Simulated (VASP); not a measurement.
# Local probes of CsSnBr3, part 2 of 3

Wanted: the field gradients at the nuclei of CsSnBr3. The cell has space group Pm-3m, a computed entry that need not be the common form of this compound. The start is a computed cell from the Materials Project.

VASP 6.6.1, plane waves and PAW; the level of theory is named at each step.

So far. Step 2 (Relaxation): The forces stay under 1e-4 eV/Å. Step 3 (Local probes at LDA): The largest gradient is 238.6 V/Å², at Br3.

### 4. Changed settings

Level of this step: LDA; plane waves and PAW (Cs_sv, Sn_d, Br) (VASP).

A run with a slip in its input follows, to show how it looks in the output.

Contents of INCAR:

```
SYSTEM = CsSnBr3
PREC = Accurate
ENCUT = 400
EDIFF = 1E-07
NELM = 74
SIGMA = 0.05
LREAL = .FALSE.
ALGO = Normal
GGA = CA
NBANDS = 28
LORBIT = 11
LWAVE = .FALSE.
LCHARG = .FALSE.
KPAR = 2
LEFG = .TRUE.
ICORELEVEL = 1
LASPH = .TRUE.
ISMEER = 0
```

Contents of POSCAR:

```
CsSnBr3
1.0
    5.8390056100      0.0000000000      0.0000000000
    0.0000000000      5.8390056100      0.0000000000
    0.0000000000      0.0000000000      5.8390056100
Cs Sn Br
1 1 3
Direct
    0.0000000000      0.0000000000      0.0000000000
    0.5000000000      0.5000000000      0.5000000000
    0.5000000000      0.0000000000      0.5000000000
    0.5000000000      0.5000000000      0.0000000000
    0.0000000000      0.5000000000      0.5000000000
```

Contents of KPOINTS:

```
Automatic mesh
0
Gamma
5 5 5
0 0 0
```

The projector-augmented-wave data sets are Cs_sv, Sn_d and Br (PBE family, release 64).

The run is started by

```console
$ mpirun -np 2 vasp_std
```

Log:

```text
[... set-up lines as in an earlier step ...]
 entering main loop
       N       E                     dE             d eps       ncg     rms          rms(c)
DAV:   1     0.353602097312E+03    0.35360E+03   -0.16728E+04   560   0.126E+03
DAV:   2     0.290506963607E+02   -0.32455E+03   -0.31246E+03   676   0.301E+02
DAV:   3    -0.165222302833E+02   -0.45573E+02   -0.45134E+02   636   0.124E+02
DAV:   4    -0.183542238801E+02   -0.18320E+01   -0.18223E+01   688   0.303E+01
DAV:   5    -0.184011445410E+02   -0.46921E-01   -0.46875E-01   720   0.445E+00    0.554E+00
DAV:   6    -0.179722532308E+02    0.42889E+00   -0.81125E-01   748   0.550E+00    0.302E+00
DAV:   7    -0.179302613214E+02    0.41992E-01   -0.29213E-01   736   0.266E+00    0.933E-01
DAV:   8    -0.179283729107E+02    0.18884E-02   -0.35791E-02   700   0.156E+00    0.167E-01
DAV:   9    -0.179279617836E+02    0.41113E-03   -0.36537E-03   824   0.401E-01    0.634E-02
DAV:  10    -0.179279767649E+02   -0.14981E-04   -0.29673E-04   712   0.911E-02    0.414E-02
DAV:  11    -0.179279666984E+02    0.10066E-04   -0.77847E-05   748   0.624E-02    0.898E-03
DAV:  12    -0.179279663821E+02    0.31635E-06   -0.96093E-06   700   0.139E-02    0.667E-03
DAV:  13    -0.179279664045E+02   -0.22410E-07   -0.42605E-07   668   0.358E-03
ion   1
     0.0000000    -0.0000000     0.0000000    -0.0000000    -0.0000000     0.0000000
     0.0000593    -0.0000000     0.0000000    -0.0000000    -0.0000000     0.0000000
     0.0000817    -0.0000000     0.0000000    -0.0000000    -0.0000000     0.0000000
     0.0001125    -0.0000000     0.0000000    -0.0000000    -0.0000000     0.0000000
     0.0001549    -0.0000000     0.0000000    -0.0000000    -0.0000000     0.0000000

     0.0000000    -0.0000000     0.0000000    -0.0000000    -0.0000000     0.0000000
     0.0000593    -0.0000000     0.0000000    -0.0000000    -0.0000000     0.0000000
     0.0000817    -0.0000000     0.0000000    -0.0000000    -0.0000000     0.0000000
     0.0001125    -0.0000000     0.0000000    -0.0000000    -0.0000000     0.0000000
     0.0001549    -0.0000000     0.0000000    -0.0000000    -0.0000000     0.0000000

ion   2
     0.0000000     0.0000000    -0.0000000     0.0000000    -0.0000000     0.0000000
     0.0000571     0.0000000    -0.0000000     0.0000000    -0.0000000     0.0000000
     0.0000787     0.0000000    -0.0000000     0.0000000    -0.0000000     0.0000000
     0.0001083     0.0000000    -0.0000000     0.0000000    -0.0000000     0.0000000
     0.0001492     0.0000000    -0.0000000     0.0000000    -0.0000000     0.0000000

     0.0000000    -0.0000000    -0.0000000    -0.0000000     0.0000000    -0.0000000
     0.0000571    -0.0000000    -0.0000000    -0.0000000     0.0000000    -0.0000000
     0.0000787    -0.0000000    -0.0000000    -0.0000000     0.0000000    -0.0000000
     0.0001083    -0.0000000    -0.0000000    -0.0000000     0.0000000    -0.0000000
     0.0001492    -0.0000000    -0.0000000    -0.0000000     0.0000000    -0.0000000

ion   3
     0.0000000    -0.0000000     0.0000000     1.6724581     0.0000000     2.8967823
     0.0000501    -0.0000000     0.0000000     1.6724580     0.0000000     2.8967823
     0.0000689    -0.0000000     0.0000000     1.6724580     0.0000000     2.8967823
     0.0000949    -0.0000000     0.0000000     1.6724580     0.0000000     2.8967822
     0.0001307    -0.0000000     0.0000000     1.6724580     0.0000000     2.8967822

     0.0000000    -0.0000000     0.0000000    94.3727501     0.0000000   163.4583980
     0.0000501    -0.0000000     0.0000000    94.3682595     0.0000000   163.4506200
     0.0000689    -0.0000000     0.0000000    94.3657527     0.0000000   163.4462781
     0.0000949    -0.0000000     0.0000000    94.3616956     0.0000000   163.4392511
     0.0001307    -0.0000000     0.0000000    94.3551617     0.0000000   163.4279339

ion   4
     0.0000000     0.0000000    -0.0000000    -3.3449161     0.0000000     0.0000000
     0.0000501     0.0000000    -0.0000000    -3.3449161     0.0000000     0.0000000
     0.0000689     0.0000000    -0.0000000    -3.3449161     0.0000000     0.0000000
     0.0000949     0.0000000    -0.0000000    -3.3449160     0.0000000     0.0000000
     0.0001307     0.0000000    -0.0000000    -3.3449159     0.0000000     0.0000000

     0.0000000     0.0000000    -0.0000000  -188.7455002    -0.0000000     0.0000000
     0.0000501     0.0000000    -0.0000000  -188.7365190    -0.0000000     0.0000000
     0.0000689     0.0000000    -0.0000000  -188.7315054    -0.0000000     0.0000000
     0.0000949     0.0000000    -0.0000000  -188.7233913    -0.0000000     0.0000000
     0.0001307     0.0000000    -0.0000000  -188.7103233    -0.0000000     0.0000000

ion   5
     0.0000000     0.0000000    -0.0000000     1.6724581    -0.0000000    -2.8967823
     0.0000501     0.0000000    -0.0000000     1.6724580    -0.0000000    -2.8967823
     0.0000689     0.0000000    -0.0000000     1.6724580    -0.0000000    -2.8967823
     0.0000949     0.0000000    -0.0000000     1.6724580    -0.0000000    -2.8967822
     0.0001307     0.0000000    -0.0000000     1.6724580    -0.0000000    -2.8967822

     0.0000000    -0.0000000    -0.0000000    94.3727501     0.0000000  -163.4583980
     0.0000501    -0.0000000    -0.0000000    94.3682595     0.0000000  -163.4506200
     0.0000689    -0.0000000    -0.0000000    94.3657527     0.0000000  -163.4462781
     0.0000949    -0.0000000    -0.0000000    94.3616956     0.0000000  -163.4392511
     0.0001307    -0.0000000    -0.0000000    94.3551617     0.0000000  -163.4279339

   1 F= -.17927966E+02 E0= -.17928028E+02  d E =0.185533E-03
```

The job ended after 37 s (2 MPI ranks of AMD EPYC 7R43, shared host; peak memory 0.36 GiB).

From OUTCAR (step 4):

```text
The static configuration has the point symmetry O_h .

 Found     10 irreducible k-points:

   NELECT =      44.0000    total number of electrons

 E-fermi :   0.9184

  Total       -2.4949475     -2.4949475     -2.4949475     -0.0000000      0.0000000      0.0000000
  in kB      -20.0796121    -20.0796121    -20.0796121     -0.0000000      0.0000000      0.0000000
  external PRESSURE =     -20.0796121 kB  Pullay stress =       0.0000000 kB

  FREE ENERGIE OF THE ION-ELECTRON SYSTEM (eV)
  ---------------------------------------------------
  free  energy   TOTEN  =       -17.9279664045 eV

  energy  without entropy=      -17.9281519375  energy(sigma->0) =      -17.92802825

 Electric field gradients after diagonalization (V/A^2)
 (convention: |V_zz| > |V_xx| > |V_yy|)
----------------------------------------------------------------------
 ion       V_xx      V_yy      V_zz     asymmetry (V_yy - V_xx)/ V_zz
----------------------------------------------------------------------
   1      -0.000    -0.000    -0.000      -0.046
   2      -0.000     0.000     0.000       0.393
   3    -119.282  -119.282   238.564       0.000
   4    -119.282  -119.282   238.564       0.000
   5    -119.282  -119.282   238.564       0.000
----------------------------------------------------------------------

[... 17 parts as in an earlier step ...]
```

The run ended without an error. Its largest |Vzz| is 238.564 V/Å², against 238.564 in the first run. The slip: misspelt tag. It isn't used below.

### 5. Local probes at PBE

This step: PBE; plane waves and PAW (Cs_sv, Sn_d, Br) (VASP 6.6.1).

Field gradients probe the charge near the nuclei, so LASPH is on and the cutoff is at least 1.4 times the default of the data sets; this run is at PBE.

Edit INCAR of step 4 so:

```diff
@@ -4,3 +4,4 @@
 EDIFF = 1E-07
-NELM = 74
+NELM = 100
+ISMEAR = -1
 SIGMA = 0.05
@@ -8,3 +9,3 @@
 ALGO = Normal
-GGA = CA
+GGA = PE
 NBANDS = 28
@@ -17,2 +18 @@
 LASPH = .TRUE.
-ISMEER = 0
```

POSCAR is that of step 4.

KPOINTS is that of step 4.

The run is started by

```console
$ mpirun -np 2 vasp_std
```

Log:

```text
[banner, memory and clock lines left out]
running    2 mpi-ranks, on    1 nodes
 distrk:  each k-point on    1 cores,    2 groups
 distr:  one band on    1 cores,    1 groups

 POSCAR found type information on POSCAR CsSnBr
 POSCAR found :  3 types and       5 ions
 LDA part: xc-table for (Slater+PW92), standard interpolation
 POSCAR, INCAR and KPOINTS ok, starting setup
 FFT: planning ... GRIDC
 FFT: planning ... GRID_SOFT
 FFT: planning ... GRID
 WAVECAR not read
 entering main loop
       N       E                     dE             d eps       ncg     rms          rms(c)
DAV:   1     0.358015210692E+03    0.35802E+03   -0.16801E+04   560   0.127E+03
DAV:   2     0.307672723752E+02   -0.32725E+03   -0.31505E+03   676   0.302E+02
DAV:   3    -0.145250139256E+02   -0.45292E+02   -0.44871E+02   636   0.124E+02
DAV:   4    -0.162854626081E+02   -0.17604E+01   -0.17521E+01   704   0.299E+01
DAV:   5    -0.163274720837E+02   -0.42009E-01   -0.41967E-01   708   0.427E+00    0.510E+00
DAV:   6    -0.158734779782E+02    0.45399E+00   -0.81727E-01   748   0.482E+00    0.291E+00
DAV:   7    -0.158405306953E+02    0.32947E-01   -0.37222E-01   760   0.266E+00    0.106E+00
DAV:   8    -0.158479570680E+02   -0.74264E-02   -0.44908E-02   652   0.149E+00    0.169E-01
DAV:   9    -0.158479638264E+02   -0.67584E-05   -0.46002E-03   780   0.465E-01    0.888E-02
DAV:  10    -0.158483786863E+02   -0.41486E-03   -0.83115E-04   664   0.148E-01    0.415E-02
DAV:  11    -0.158484255352E+02   -0.46849E-04   -0.15331E-04   692   0.870E-02    0.994E-03
DAV:  12    -0.158484284887E+02   -0.29535E-05   -0.20251E-05   732   0.321E-02    0.920E-03
DAV:  13    -0.158484283622E+02    0.12652E-06   -0.66499E-07   716   0.483E-03    0.515E-03
DAV:  14    -0.158484280217E+02    0.34053E-06   -0.13895E-06   724   0.941E-03    0.837E-04
DAV:  15    -0.158484280547E+02   -0.33049E-07   -0.64899E-08   532   0.132E-03
ion   1
     0.0000000     0.0000000     0.0000000    -0.0000000    -0.0000000    -0.0000000
     0.0000593     0.0000000     0.0000000    -0.0000000    -0.0000000    -0.0000000
     0.0000817     0.0000000     0.0000000    -0.0000000    -0.0000000    -0.0000000
     0.0001125     0.0000000     0.0000000    -0.0000000    -0.0000000    -0.0000000
     0.0001549     0.0000000     0.0000000    -0.0000000    -0.0000000    -0.0000000

     0.0000000     0.0000000    -0.0000000    -0.0000000    -0.0000000    -0.0000000
     0.0000593     0.0000000    -0.0000000    -0.0000000    -0.0000000    -0.0000000
     0.0000817     0.0000000    -0.0000000    -0.0000000    -0.0000000    -0.0000000
     0.0001125     0.0000000    -0.0000000    -0.0000000    -0.0000000    -0.0000000
     0.0001549     0.0000000    -0.0000000    -0.0000000    -0.0000000    -0.0000000

ion   2
     0.0000000    -0.0000000    -0.0000000     0.0000000     0.0000000    -0.0000000
     0.0000571    -0.0000000    -0.0000000     0.0000000     0.0000000    -0.0000000
     0.0000787    -0.0000000    -0.0000000     0.0000000     0.0000000    -0.0000000
     0.0001083    -0.0000000    -0.0000000     0.0000000     0.0000000    -0.0000000
     0.0001492    -0.0000000    -0.0000000     0.0000000     0.0000000    -0.0000000

     0.0000000     0.0000000     0.0000000     0.0000000    -0.0000000    -0.0000000
     0.0000571     0.0000000     0.0000000     0.0000000    -0.0000000    -0.0000000
     0.0000787     0.0000000     0.0000000     0.0000000    -0.0000000    -0.0000000
     0.0001083     0.0000000     0.0000000     0.0000000    -0.0000000    -0.0000000
     0.0001492     0.0000000     0.0000000     0.0000000    -0.0000000    -0.0000000

ion   3
     0.0000000    -0.0000000    -0.0000000     1.7079470    -0.0000000     2.9582510
     0.0000501    -0.0000000    -0.0000000     1.7079470    -0.0000000     2.9582510
     0.0000689    -0.0000000    -0.0000000     1.7079470    -0.0000000     2.9582509
     0.0000949    -0.0000000    -0.0000000     1.7079470    -0.0000000     2.9582509
     0.0001307    -0.0000000    -0.0000000     1.7079469    -0.0000000     2.9582508

     0.0000000    -0.0000000    -0.0000000    94.9982212    -0.0000000   164.5417458
     0.0000501    -0.0000000    -0.0000000    94.9936953    -0.0000000   164.5339067
     0.0000689    -0.0000000    -0.0000000    94.9911682    -0.0000000   164.5295295
     0.0000949    -0.0000000    -0.0000000    94.9870778    -0.0000000   164.5224448
     0.0001307    -0.0000000    -0.0000000    94.9804895    -0.0000000   164.5110336

ion   4
     0.0000000    -0.0000000    -0.0000000    -3.4158940    -0.0000000     0.0000000
     0.0000501    -0.0000000    -0.0000000    -3.4158940    -0.0000000     0.0000000
     0.0000689    -0.0000000    -0.0000000    -3.4158940    -0.0000000     0.0000000
     0.0000949    -0.0000000    -0.0000000    -3.4158939    -0.0000000     0.0000000
     0.0001307    -0.0000000    -0.0000000    -3.4158938    -0.0000000     0.0000000

     0.0000000    -0.0000000    -0.0000000  -189.9964425     0.0000000     0.0000000
     0.0000501    -0.0000000    -0.0000000  -189.9873906     0.0000000     0.0000000
     0.0000689    -0.0000000    -0.0000000  -189.9823363     0.0000000     0.0000000
     0.0000949    -0.0000000    -0.0000000  -189.9741556     0.0000000     0.0000000
     0.0001307    -0.0000000    -0.0000000  -189.9609790     0.0000000     0.0000000

ion   5
     0.0000000     0.0000000     0.0000000     1.7079470    -0.0000000    -2.9582510
     0.0000501     0.0000000     0.0000000     1.7079470    -0.0000000    -2.9582510
     0.0000689     0.0000000     0.0000000     1.7079470    -0.0000000    -2.9582509
     0.0000949     0.0000000     0.0000000     1.7079470    -0.0000000    -2.9582509
     0.0001307     0.0000000     0.0000000     1.7079469    -0.0000000    -2.9582508

     0.0000000     0.0000000     0.0000000    94.9982212    -0.0000000  -164.5417458
     0.0000501     0.0000000     0.0000000    94.9936953    -0.0000000  -164.5339067
     0.0000689     0.0000000     0.0000000    94.9911682    -0.0000000  -164.5295295
     0.0000949     0.0000000     0.0000000    94.9870778    -0.0000000  -164.5224448
     0.0001307     0.0000000     0.0000000    94.9804895    -0.0000000  -164.5110336

   1 F= -.15848428E+02 E0= -.15848428E+02  d E =-.257724E-08
```

It took 41 s on 2 MPI ranks; peak memory 0.44 GiB.

Parts of OUTCAR (step 5):

```text
   NELECT =      44.0000    total number of electrons

 the core state eigenenergies are
   1-  1s -35783.6762  2s  -5607.0731  2p  -5028.4671  3s  -1160.4820  3p   -974.3829
       3d   -701.4834  4s   -213.6137  4p   -154.1352  4d    -67.6115
   2-  1s -29001.4151  2s  -4372.8708  2p  -3924.4966  3s   -839.0956  3p   -692.6437
       3d   -467.3548  4s   -128.0187  4p    -83.8018
   3-  1s -13308.5016  2s  -1725.0521  2p  -1520.4419  3s   -230.3442  3p   -165.7624
       3d    -59.0232
   4-  1s -13308.5016  2s  -1725.0521  2p  -1520.4419  3s   -230.3442  3p   -165.7624
       3d    -59.0232
   5-  1s -13308.5016  2s  -1725.0521  2p  -1520.4419  3s   -230.3442  3p   -165.7624
       3d    -59.0232

 E-fermi :   2.1862

 k-point     1 :       0.0000    0.0000    0.0000
  band No.  band energies     occupation
    ...
     18      -0.8413      2.00000
     19      -0.8413      2.00000
     20      -0.7115      2.00000
     21      -0.7115      2.00000
     22      -0.7115      2.00000
     23       4.4101      0.00000
     24       5.4503      0.00000
     25       5.4503      0.00000
     26       6.1023      0.00000
     27       6.1023      0.00000
    ...

  Total        0.5830005      0.5830005      0.5830005     -0.0000000      0.0000000     -0.0000000
  in kB        4.6920522      4.6920522      4.6920522     -0.0000000      0.0000000     -0.0000000
  external PRESSURE =       4.6920522 kB  Pullay stress =       0.0000000 kB

  FREE ENERGIE OF THE ION-ELECTRON SYSTEM (eV)
  ---------------------------------------------------
  free  energy   TOTEN  =       -15.8484280547 eV

  energy  without entropy=      -15.8484280522  energy(sigma->0) =      -15.84842805

 Electric field gradients after diagonalization (V/A^2)
 (convention: |V_zz| > |V_xx| > |V_yy|)
----------------------------------------------------------------------
 ion       V_xx      V_yy      V_zz     asymmetry (V_yy - V_xx)/ V_zz
----------------------------------------------------------------------
   1       0.000     0.000     0.000      -0.499
   2       0.000     0.000     0.000      -0.172
   3    -120.076  -120.076   240.153       0.000
   4    -120.076  -120.076   240.153       0.000
   5    -120.076  -120.076   240.153       0.000
----------------------------------------------------------------------

[... 9 parts as in an earlier step ...]

[... 8 further parts left out ...]
```

Numbers from this step:

- free energy (TOTEN): -15.85 eV
- Fermi energy: 2.186 eV
- pressure: 0.4692 GPa

Electric field gradients, by row:

```
atom  Vxx (V/Å²)  Vyy (V/Å²)  Vzz (V/Å²)  asymmetry
 Cs1           0           0           0          -
 Sn2           0           0           0          -
 Br3      -120.1      -120.1       240.2          0
 Br4      -120.1      -120.1       240.2          0
 Br5      -120.1      -120.1       240.2          0
```

The largest gradient is 240.2 V/Å², at Br3.

The run ends at a pressure of 0.47 GPa.

(Part 2 of 3 ends here.)

[Lines on the potential files, build, host, timing and source positions are cut from VASP's logs without a mark.]

[Logs are printed without paths, hosts, clocks, repeated set-up lines and the standing remarks that a program may print on its own settings, such as how far it seeks lower states.]

[Hosts, paths, dates, database ids (printed as entryN), source tags and the programs' standing remarks are cut or masked in the printed files.]
